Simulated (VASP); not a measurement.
# LaAl2 (Fd-3m) in VASP: further runs, part 2 of 2

VASP 6.6.1. The steps go on from the part before.

### 4 Single point, PBEsol

This run uses another cell than the first one, of 21.81 Å³/atom.

INCAR

```
SYSTEM = LaAl2
  PREC = Accurate
  ENCUT = 500
  EDIFF = 1E-6
  ISMEAR = -1
  SIGMA = 0.1
  LREAL = .False.
  LASPH = .True.
  NELM = 200
  ALGO = Normal
  ISIF = 2
  LWAVE = .False.
  LCHARG = .False.
  GGA = PS
  NBANDS = 26
  GGA_COMPAT = .False.
  LMAXMIX = 6
```

KPOINTS

```
Automatic mesh
0
Gamma
  5 5 5
  0 0 0
```

POSCAR

```
LaAl2
1.0
    0.0000000000      4.0295911766      4.0295911766
    4.0295911766      0.0000000000      4.0295911766
    4.0295911766      4.0295911766      0.0000000000
La Al
2 4
Direct
    0.5000000000      0.5000000000      0.5000000000
    0.7500000000      0.7500000000      0.7500000000
    0.1250000000      0.1250000000      0.1250000000
    0.6250000000      0.1250000000      0.1250000000
    0.1250000000      0.6250000000      0.1250000000
    0.1250000000      0.1250000000      0.6250000000
```

Potentials or basis: VASP PAW PBE potentials, release 64 (La, Al).

Run with:

```sh
$ cat potpaw_PBE.64/La/POTCAR potpaw_PBE.64/Al/POTCAR > POTCAR
$ mpirun -np 1 vasp_std > vasp.out
```

OUTCAR:

```text
SYSTEM = LaAl2
   PREC = Accurate
   ENCUT = 500
   EDIFF = 1E-6
   ISMEAR = -1
   LREAL = .False.
   LASPH = .True.
   NELM = 200
   ISIF = 2
   GGA = PS

 ion  position               nearest neighbor table
   1  0.500  0.500  0.500-   3 3.34   5 3.34   6 3.34   3 3.34   4 3.34   6 3.34   3 3.34   4 3.34
                             5 3.34   4 3.34   5 3.34   6 3.34   2 3.49   2 3.49   2 3.49   2 3.49
   2  0.750  0.750  0.750-   4 3.34   5 3.34   6 3.34   3 3.34   4 3.34   5 3.34   3 3.34   4 3.34
                             6 3.34   3 3.34   5 3.34   6 3.34   1 3.49   1 3.49   1 3.49   1 3.49
   3  0.125  0.125  0.125-   4 2.85   5 2.85   6 2.85   6 2.85   5 2.85   4 2.85   1 3.34   2 3.34
                             1 3.34   2 3.34   1 3.34   2 3.34
   4  0.625  0.125  0.125-   3 2.85   6 2.85   5 2.85   3 2.85   5 2.85   6 2.85   2 3.34   1 3.34
                             1 3.34   2 3.34   2 3.34   1 3.34
   5  0.125  0.625  0.125-   3 2.85   6 2.85   3 2.85   4 2.85   6 2.85   4 2.85   2 3.34   1 3.34
                             2 3.34   2 3.34   1 3.34   1 3.34
   6  0.125  0.125  0.625-   3 2.85   3 2.85   4 2.85   5 2.85   5 2.85   4 2.85   1 3.34   2 3.34
                             1 3.34   2 3.34   1 3.34   2 3.34

  LATTYP: Found a face centered cubic cell.
 ALAT       =     8.0591823532

  Lattice vectors:

 A1 = (   0.0000000000,   4.0295911766,   4.0295911766)
 A2 = (   4.0295911766,   0.0000000000,   4.0295911766)
 A3 = (   4.0295911766,   4.0295911766,   0.0000000000)

Analysis of symmetry for initial positions (statically):
=====================================================================
 Subroutine PRICEL returns:
 Original cell was already a primitive cell.

 Routine SETGRP: Setting up the symmetry group for a
 face centered cubic supercell.

 Subroutine GETGRP returns: Found 48 space group operations
 (whereof 24 operations were pure point group operations)
 out of a pool of 48 trial point group operations.

The static configuration has the point symmetry T_d .
 The point group associated with its full space group is O_h .

Analysis of symmetry for dynamics (positions and initial velocities):
=====================================================================
 Subroutine PRICEL returns:
 Original cell was already a primitive cell.

 Routine SETGRP: Setting up the symmetry group for a
 face centered cubic supercell.

 Subroutine GETGRP returns: Found 48 space group operations
 (whereof 24 operations were pure point group operations)
 out of a pool of 48 trial point group operations.

The dynamic configuration has the point symmetry T_d .
 The point group associated with its full space group is O_h .

 Subroutine INISYM returns: Found 48 space group operations
 (whereof 24 operations are pure point group operations),
 and found     1 'primitive' translations

----------------------------------------------------------------------------------------

                                     Primitive cell

  volume of cell :     130.8618

  direct lattice vectors                    reciprocal lattice vectors
     0.000000000  4.029591177  4.029591177    -0.124082066  0.124082066  0.124082066
     4.029591177  0.000000000  4.029591177     0.124082066 -0.124082066  0.124082066
[... 51 lines left out ...]
  0.200000  0.000000  0.000000      8.000000
  0.400000  0.000000  0.000000      8.000000
  0.200000  0.200000  0.000000      6.000000
  0.400000  0.200000  0.000000     24.000000
 -0.400000  0.200000  0.000000     24.000000
 -0.200000  0.200000  0.000000     12.000000
  0.400000  0.400000  0.000000      6.000000
 -0.400000  0.400000  0.000000     12.000000
 -0.400000  0.400000  0.200000     24.000000
   k-points           NKPTS =     10   k-points in BZ     NKDIM =     10   number of bands    NBANDS=     26
   number of dos      NEDOS =    301   number of ions     NIONS =      6
   total plane-waves  NPLWV =  74088
   dimension x,y,z NGX =    42 NGY =   42 NGZ =   42
   dimension x,y,z NGXF=    84 NGYF=   84 NGZF=   84
   ions per type =               2   4
   NGX,Y,Z   is equivalent  to a cutoff of  12.25, 12.25, 12.25 a.u.
   NGXF,Y,Z  is equivalent  to a cutoff of  24.50, 24.50, 24.50 a.u.
 SYSTEM =  LaAl2
   PREC   = accura    normal or accurate (medium, high low for compatibility)
   ISTART =      0    job   : 0-new  1-cont  2-samecut
   ICHARG =      2    charge: 1-file 2-atom 10-const
   ISPIN  =      1    spin polarized calculation?
   LNONCOLLINEAR =      F non collinear calculations
   LSORBIT =      F    spin-orbit coupling
   LASPH  =      T    aspherical Exc in radial PAW
   ENCUT  =  500.0 eV  36.75 Ry    6.06 a.u.  10.39 10.39 10.39*2*pi/ulx,y,z
   NELM   =    200;   NELMIN=  2; NELMDL= -5     # of ELM steps
   EDIFF  = 0.1E-05   stopping-criterion for ELM
   LREAL  =      F    real-space projection
   EDIFFG = 0.1E-04   stopping-criterion for IOM
   NSW    =      0    number of steps for IOM
   IBRION =     -1    ionic relax: 0-MD 1-quasi-New 2-CG
   NFREE  =      0    steps in history (QN), initial steepest desc. (CG)
   ISIF   =      2    stress and relaxation
   ISYM   =      2    0-nonsym 1-usesym 2-fastsym
   POTIM  = 0.5000    time-step for ionic-motion
   TEBEG  =    0.0;   TEEND  =   0.0 temperature during run
   PSTRESS=    0.0 pullay stress
   NELECT =      34.0000    total number of electrons
   NUPDOWN=      -1.0000    fix difference up-down
   EMIN   =  10.00;   EMAX   =-10.00  energy-range for DOS
   EFERMI =   0.00;   METHOD = LEGACY
   ISMEAR =    -1;   SIGMA  =   0.10  broadening in eV -4-tet -1-fermi 0-gaus
   EFERMI_NEDOS =   21; number of points for ismear=-14 and -15
   IALGO  =     38    algorithm
   IMIX   =      4    mixing-type and parameters
     AMIX     =   0.40;   BMIX     =  1.00
     AMIX_MAG =   1.60;   BMIX_MAG =  1.00
  volume/ion in A,a.u.               =      21.81       147.18
  Fermi-wavevector in a.u.,A,eV,Ry     =   1.044632  1.974069 14.847450  1.091257
  Thomas-Fermi vector in A             =   2.179393
   LORBIT       =      0    0 simple, 1 ext, 2 COOP (PROOUT), +10 PAW based schemes
   GGA     = PS    functional components
   LHFCALC =     F    Hartree Fock is set to
   AEXX    =    0.0000 exact exchange contribution
   IVDW    =     0    specifies the selected vdW correction
   LEPSILON=     F    determine dielectric tensor
   LRPA    =     F    only Hartree local field effects (RPA)
 non-spin polarized calculation
  energy-cutoff  :      500.00
  volume of cell :      130.86
 maximum number of plane-waves:      3335
 NGX is ok and might be reduce to    42
   NGX = 21   NGY = 21   NGZ = 21

 number of electron      34.0000004 magnetization

 Free energy of the ion-electron system (eV)
  ---------------------------------------------------
  ext. energy  EPLUGINS =         0.00000000
  ---------------------------------------------------
  free energy    TOTEN  =       -30.11760903 eV

  energy without entropy =      -29.99894423  energy(sigma->0) =      -30.05827663

 E-fermi :   8.3211     XC(G=0): -10.2716

 val. band max:        8.2264512009   @ k =   0.4000   0.0000   0.0000
 cond. band min:       8.3370436445   @ k =  -0.2000   0.2000   0.0000
 fundamental gap:      0.1105924436
 Fermi energy:         8.3210604670

 k-point     1 :       0.0000    0.0000    0.0000
  band No.  band energies     occupation
      1     -24.1827      2.00000
      2     -23.8841      2.00000
      3      -8.2194      2.00000
      4      -8.2194      2.00000
      5      -8.2194      2.00000
      6      -7.5833      2.00000
[... 279 lines left out ...]
     25      10.5704      0.00000
     26      10.5928      0.00000

------------------------ aborting loop because EDIFF is reached ----------------------------------------

  FORCE on cell =-STRESS in cart. coord.  units (eV):
  Direction    XX          YY          ZZ          XY          YZ          ZX
  --------------------------------------------------------------------------------------
  -------------------------------------------------------------------------------------
  Total        0.0118597      0.0118597      0.0118597     -0.0000000      0.0000000     -0.0000000
  in kB        0.1452012      0.1452012      0.1452012     -0.0000000      0.0000000     -0.0000000
  external PRESSURE =       0.1452012 kB  Pullay stress =       0.0000000 kB

 VOLUME and BASIS-vectors are now :
 -----------------------------------------------------------------------------
  energy-cutoff  :      500.00
  volume of cell :      130.86
      direct lattice vectors                 reciprocal lattice vectors
     0.000000000  4.029591177  4.029591177    -0.124082066  0.124082066  0.124082066
     4.029591177  0.000000000  4.029591177     0.124082066 -0.124082066  0.124082066
     4.029591177  4.029591177  0.000000000     0.124082066  0.124082066 -0.124082066

 POSITION                                       TOTAL-FORCE (eV/Angst)
 -----------------------------------------------------------------------------------
      4.02959      4.02959      4.02959        -0.000000      0.000000      0.000000
      6.04439      6.04439      6.04439         0.000000     -0.000000     -0.000000
      1.00740      1.00740      1.00740        -0.000000      0.000000      0.000000
      1.00740      3.02219      3.02219        -0.000000      0.000000      0.000000
      3.02219      1.00740      3.02219        -0.000000      0.000000      0.000000
      3.02219      3.02219      1.00740        -0.000000      0.000000      0.000000
 -----------------------------------------------------------------------------------
    total drift:                               -0.000000     -0.000000     -0.000000

  FREE ENERGIE OF THE ION-ELECTRON SYSTEM (eV)
  ---------------------------------------------------
  free  energy   TOTEN  =       -30.1176090271 eV

  energy  without entropy=      -29.9989442288  energy(sigma->0) =      -30.05827663
```

It took 53 s on 1 thread of Intel Xeon Platinum 8488C (Sapphire Rapids), shared host; peak memory 0.25 GiB.

Results:

| Quantity | Value |
| --- | --- |
| Free energy | -30.1176 eV |
| Pressure | 0.0 GPa |
| Band gap on the k mesh | zero (bands 17 and 18 overlap by 2.20 eV) |

Caveat: the PAW data sets were made with another functional, which shifts forces and pressure a little; spin-orbit coupling is left out, which moves the levels of the heavy elements.

### 5 Relaxation of cell and atoms, LDA

This run uses another cell than the first one, of 22.38 Å³/atom.

INCAR

```
ALGO     = Normal         # electronic algorithm
EDIFF    = 1E-7           # SCF threshold, eV
EDIFFG   = -0.01          # ionic threshold
ENCUT    = 500            # plane-wave cutoff, eV
GGA_COMPAT= F            
IBRION   = 2              # ionic algorithm
ISIF     = 3              # what is computed and relaxed
ISMEAR   = -1             # smearing method
LASPH    = T              # aspherical terms in the spheres
LCHARG   = F              # write CHGCAR
LMAXMIX  = 6              # l up to which the mixer works
LREAL    = F              # projectors in reciprocal space
LWAVE    = F              # write WAVECAR
NELM     = 200            # most SCF steps
NELMIN   = 4            
NSW      = 80             # ionic steps
PREC     = Accurate       # precision mode
SIGMA    = 0.1            # smearing width, eV
```

KPOINTS

```
k-points
0
Gamma
  5 5 5
```

Edit POSCAR of step 4 so:

```diff
@@ -2,5 +2,5 @@
 1.0
-    0.0000000000      4.0295911766      4.0295911766
-    4.0295911766      0.0000000000      4.0295911766
-    4.0295911766      4.0295911766      0.0000000000
+    0.0000000000      4.0644640000      4.0644640000
+    4.0644640000      0.0000000000      4.0644640000
+    4.0644640000      4.0644640000      0.0000000000
 La Al
```

Potentials or basis: VASP PAW LDA potentials, release 64 (La, Al).

Run with:

```sh
$ cat potpaw_LDA.64/La/POTCAR potpaw_LDA.64/Al/POTCAR > POTCAR
$ mpirun -np 1 vasp_std > vasp.out
```

OUTCAR:

```text
EDIFF = 1E-7
   EDIFFG = -0.01
   ENCUT = 500
   IBRION = 2
   ISIF = 3
   ISMEAR = -1
   LASPH = T
   LREAL = F
   NELM = 200
   NELMIN = 4
   NSW = 80
   PREC = Accurate

 ion  position               nearest neighbor table
   1  0.500  0.500  0.500-   3 3.37   5 3.37   6 3.37   3 3.37   4 3.37   6 3.37   3 3.37   4 3.37
                             5 3.37   6 3.37   5 3.37   4 3.37   2 3.52   2 3.52   2 3.52   2 3.52
   2  0.750  0.750  0.750-   4 3.37   5 3.37   6 3.37   3 3.37   3 3.37   4 3.37   6 3.37   3 3.37
                             5 3.37   6 3.37   4 3.37   5 3.37   1 3.52   1 3.52   1 3.52   1 3.52
   3  0.125  0.125  0.125-   4 2.87   5 2.87   6 2.87   6 2.87   5 2.87   4 2.87   1 3.37   2 3.37
                             1 3.37   2 3.37   1 3.37   2 3.37
   4  0.625  0.125  0.125-   3 2.87   6 2.87   5 2.87   3 2.87   5 2.87   6 2.87   2 3.37   2 3.37
                             1 3.37   1 3.37   2 3.37   1 3.37
   5  0.125  0.625  0.125-   3 2.87   6 2.87   3 2.87   4 2.87   6 2.87   4 2.87   2 3.37   1 3.37
                             1 3.37   2 3.37   2 3.37   1 3.37
[... 191 lines left out ...]
  in kB      -34.6269771    -34.6269771    -34.6269771     -0.0000000      0.0000000      0.0000000
  external PRESSURE =     -34.6269771 kB  Pullay stress =       0.0000000 kB
[... 67 lines left out ...]
--------------------------------------- Ionic step        3  -------------------------------------------

 number of electron      34.0000000 magnetization

 Free energy of the ion-electron system (eV)
  ---------------------------------------------------
  ext. energy  EPLUGINS =         0.00000000
  ---------------------------------------------------
  free energy    TOTEN  =       -30.99565992 eV

  energy without entropy =      -30.87904743  energy(sigma->0) =      -30.93735368

 E-fermi :   8.4836     XC(G=0): -10.4567

 val. band max:        8.4033819531   @ k =   0.4000   0.0000   0.0000
 cond. band min:       8.5027483496   @ k =  -0.2000   0.2000   0.0000
 fundamental gap:      0.0993663964
 Fermi energy:         8.4835514108

 k-point     1 :       0.0000    0.0000    0.0000
  band No.  band energies     occupation
      1     -23.9130      2.00000
      2     -23.5818      2.00000
      3      -8.0209      2.00000
      4      -8.0209      2.00000
      5      -8.0209      2.00000
      6      -7.3404      2.00000
[... 262 lines left out ...]
  FREE ENERGIE OF THE ION-ELECTRON SYSTEM (eV)
  ---------------------------------------------------
  free  energy   TOTEN  =       -30.9956599186 eV

  energy  without entropy=      -30.8790474315  energy(sigma->0) =      -30.93735368

 reached required accuracy - stopping structural energy minimisation
```

Wall time 99 s (1 thread of Intel Xeon Platinum 8488C (Sapphire Rapids), shared host); peak memory 0.24 GiB.

What came out:

- Free energy: -30.9957 eV
- Relaxed volume: 21.26 Å³/atom
- Relaxed cell: a = 5.650 Å, b = 5.650 Å, c = 5.650 Å, α = 60.00°, β = 60.00°, γ = 60.00°
- Space group after relaxing (to 0.1 Å): Fd-3m (No. 227)
- Energy gained by relaxing: 12.7 meV/atom
- Ionic steps: 3
- Pressure after relaxing: 0.0 GPa
- Band gap on the k mesh: zero (bands 17 and 18 overlap by 2.22 eV)

The path:
```tsv
step	energy change (eV)	largest force (eV/Å)	pressure (GPa)	volume (Å³)
1	0.0000	0.0000	-3.46	134.29
2	-0.0648	0.0000	1.49	125.11
3	-0.0759	0.0000	0.01	127.54
```

Final structure:
```yaml
crystal:
  lattice:
    - [0.00000, 3.99522, 3.99522]
    - [3.99522, 0.00000, 3.99522]
    - [3.99522, 3.99522, 0.00000]
  atoms:
    - { symbol: La, position: [0.50000, 0.50000, 0.50000] }
    - { symbol: La, position: [0.75000, 0.75000, 0.75000] }
    - { symbol: Al, position: [0.12500, 0.12500, 0.12500] }
    - { symbol: Al, position: [0.62500, 0.12500, 0.12500] }
    - { symbol: Al, position: [0.12500, 0.62500, 0.12500] }
    - { symbol: Al, position: [0.12500, 0.12500, 0.62500] }
```

Levels at points of the mesh, in eV from the Fermi level:
| k point | band 14 | band 15 | band 16 | band 17 | band 18 | band 19 | band 20 | band 21 |
| --- | --- | --- | --- | --- | --- | --- | --- | --- |
| (0.00, 0.00, 0.00) | -2.47 | -2.47 | -1.95 | -1.95 | -1.95 | 1.29 | 1.87 | 1.87 |

Caveat: spin-orbit coupling is left out, which moves the levels of the heavy elements.

### 6 The runs side by side

| task | level | potentials or basis | cell | gap on the mesh (eV) | pressure (GPa) |
| --- | --- | --- | --- | --- | --- |
| single point | PBEsol+D3(BJ) | VASP PAW PBE potentials, release 64 (La, Al) | a = 5.617 Å, angles 60.0°, 6 atoms | none | 0.1 |
| single point | LDA | VASP PAW LDA potentials, release 64 (La, Al) | a = 5.650 Å, angles 60.0°, 6 atoms | none | 0.0 |
| single point | PBEsol | VASP PAW PBE potentials, release 64 (La, Al) | a = 5.699 Å, angles 60.0°, 6 atoms | none | 0.0 |
| relaxation of cell and atoms | LDA | VASP PAW LDA potentials, release 64 (La, Al) | relaxed from a = 5.748 Å, angles 60.0°, 6 atoms | none | 0.0 |

Alike in all rows: no spin polarisation; k mesh 5 × 5 × 5; cutoff (eV) 500; smearing fermi-dirac 0.1 eV.

Caveats: spin-orbit coupling is left out, which moves the levels of the heavy elements; the PAW data sets were made with another functional, which shifts forces and pressure a little (at least some runs).

Total energies depend on the potentials used, so only differences within one code and one set of settings carry meaning.
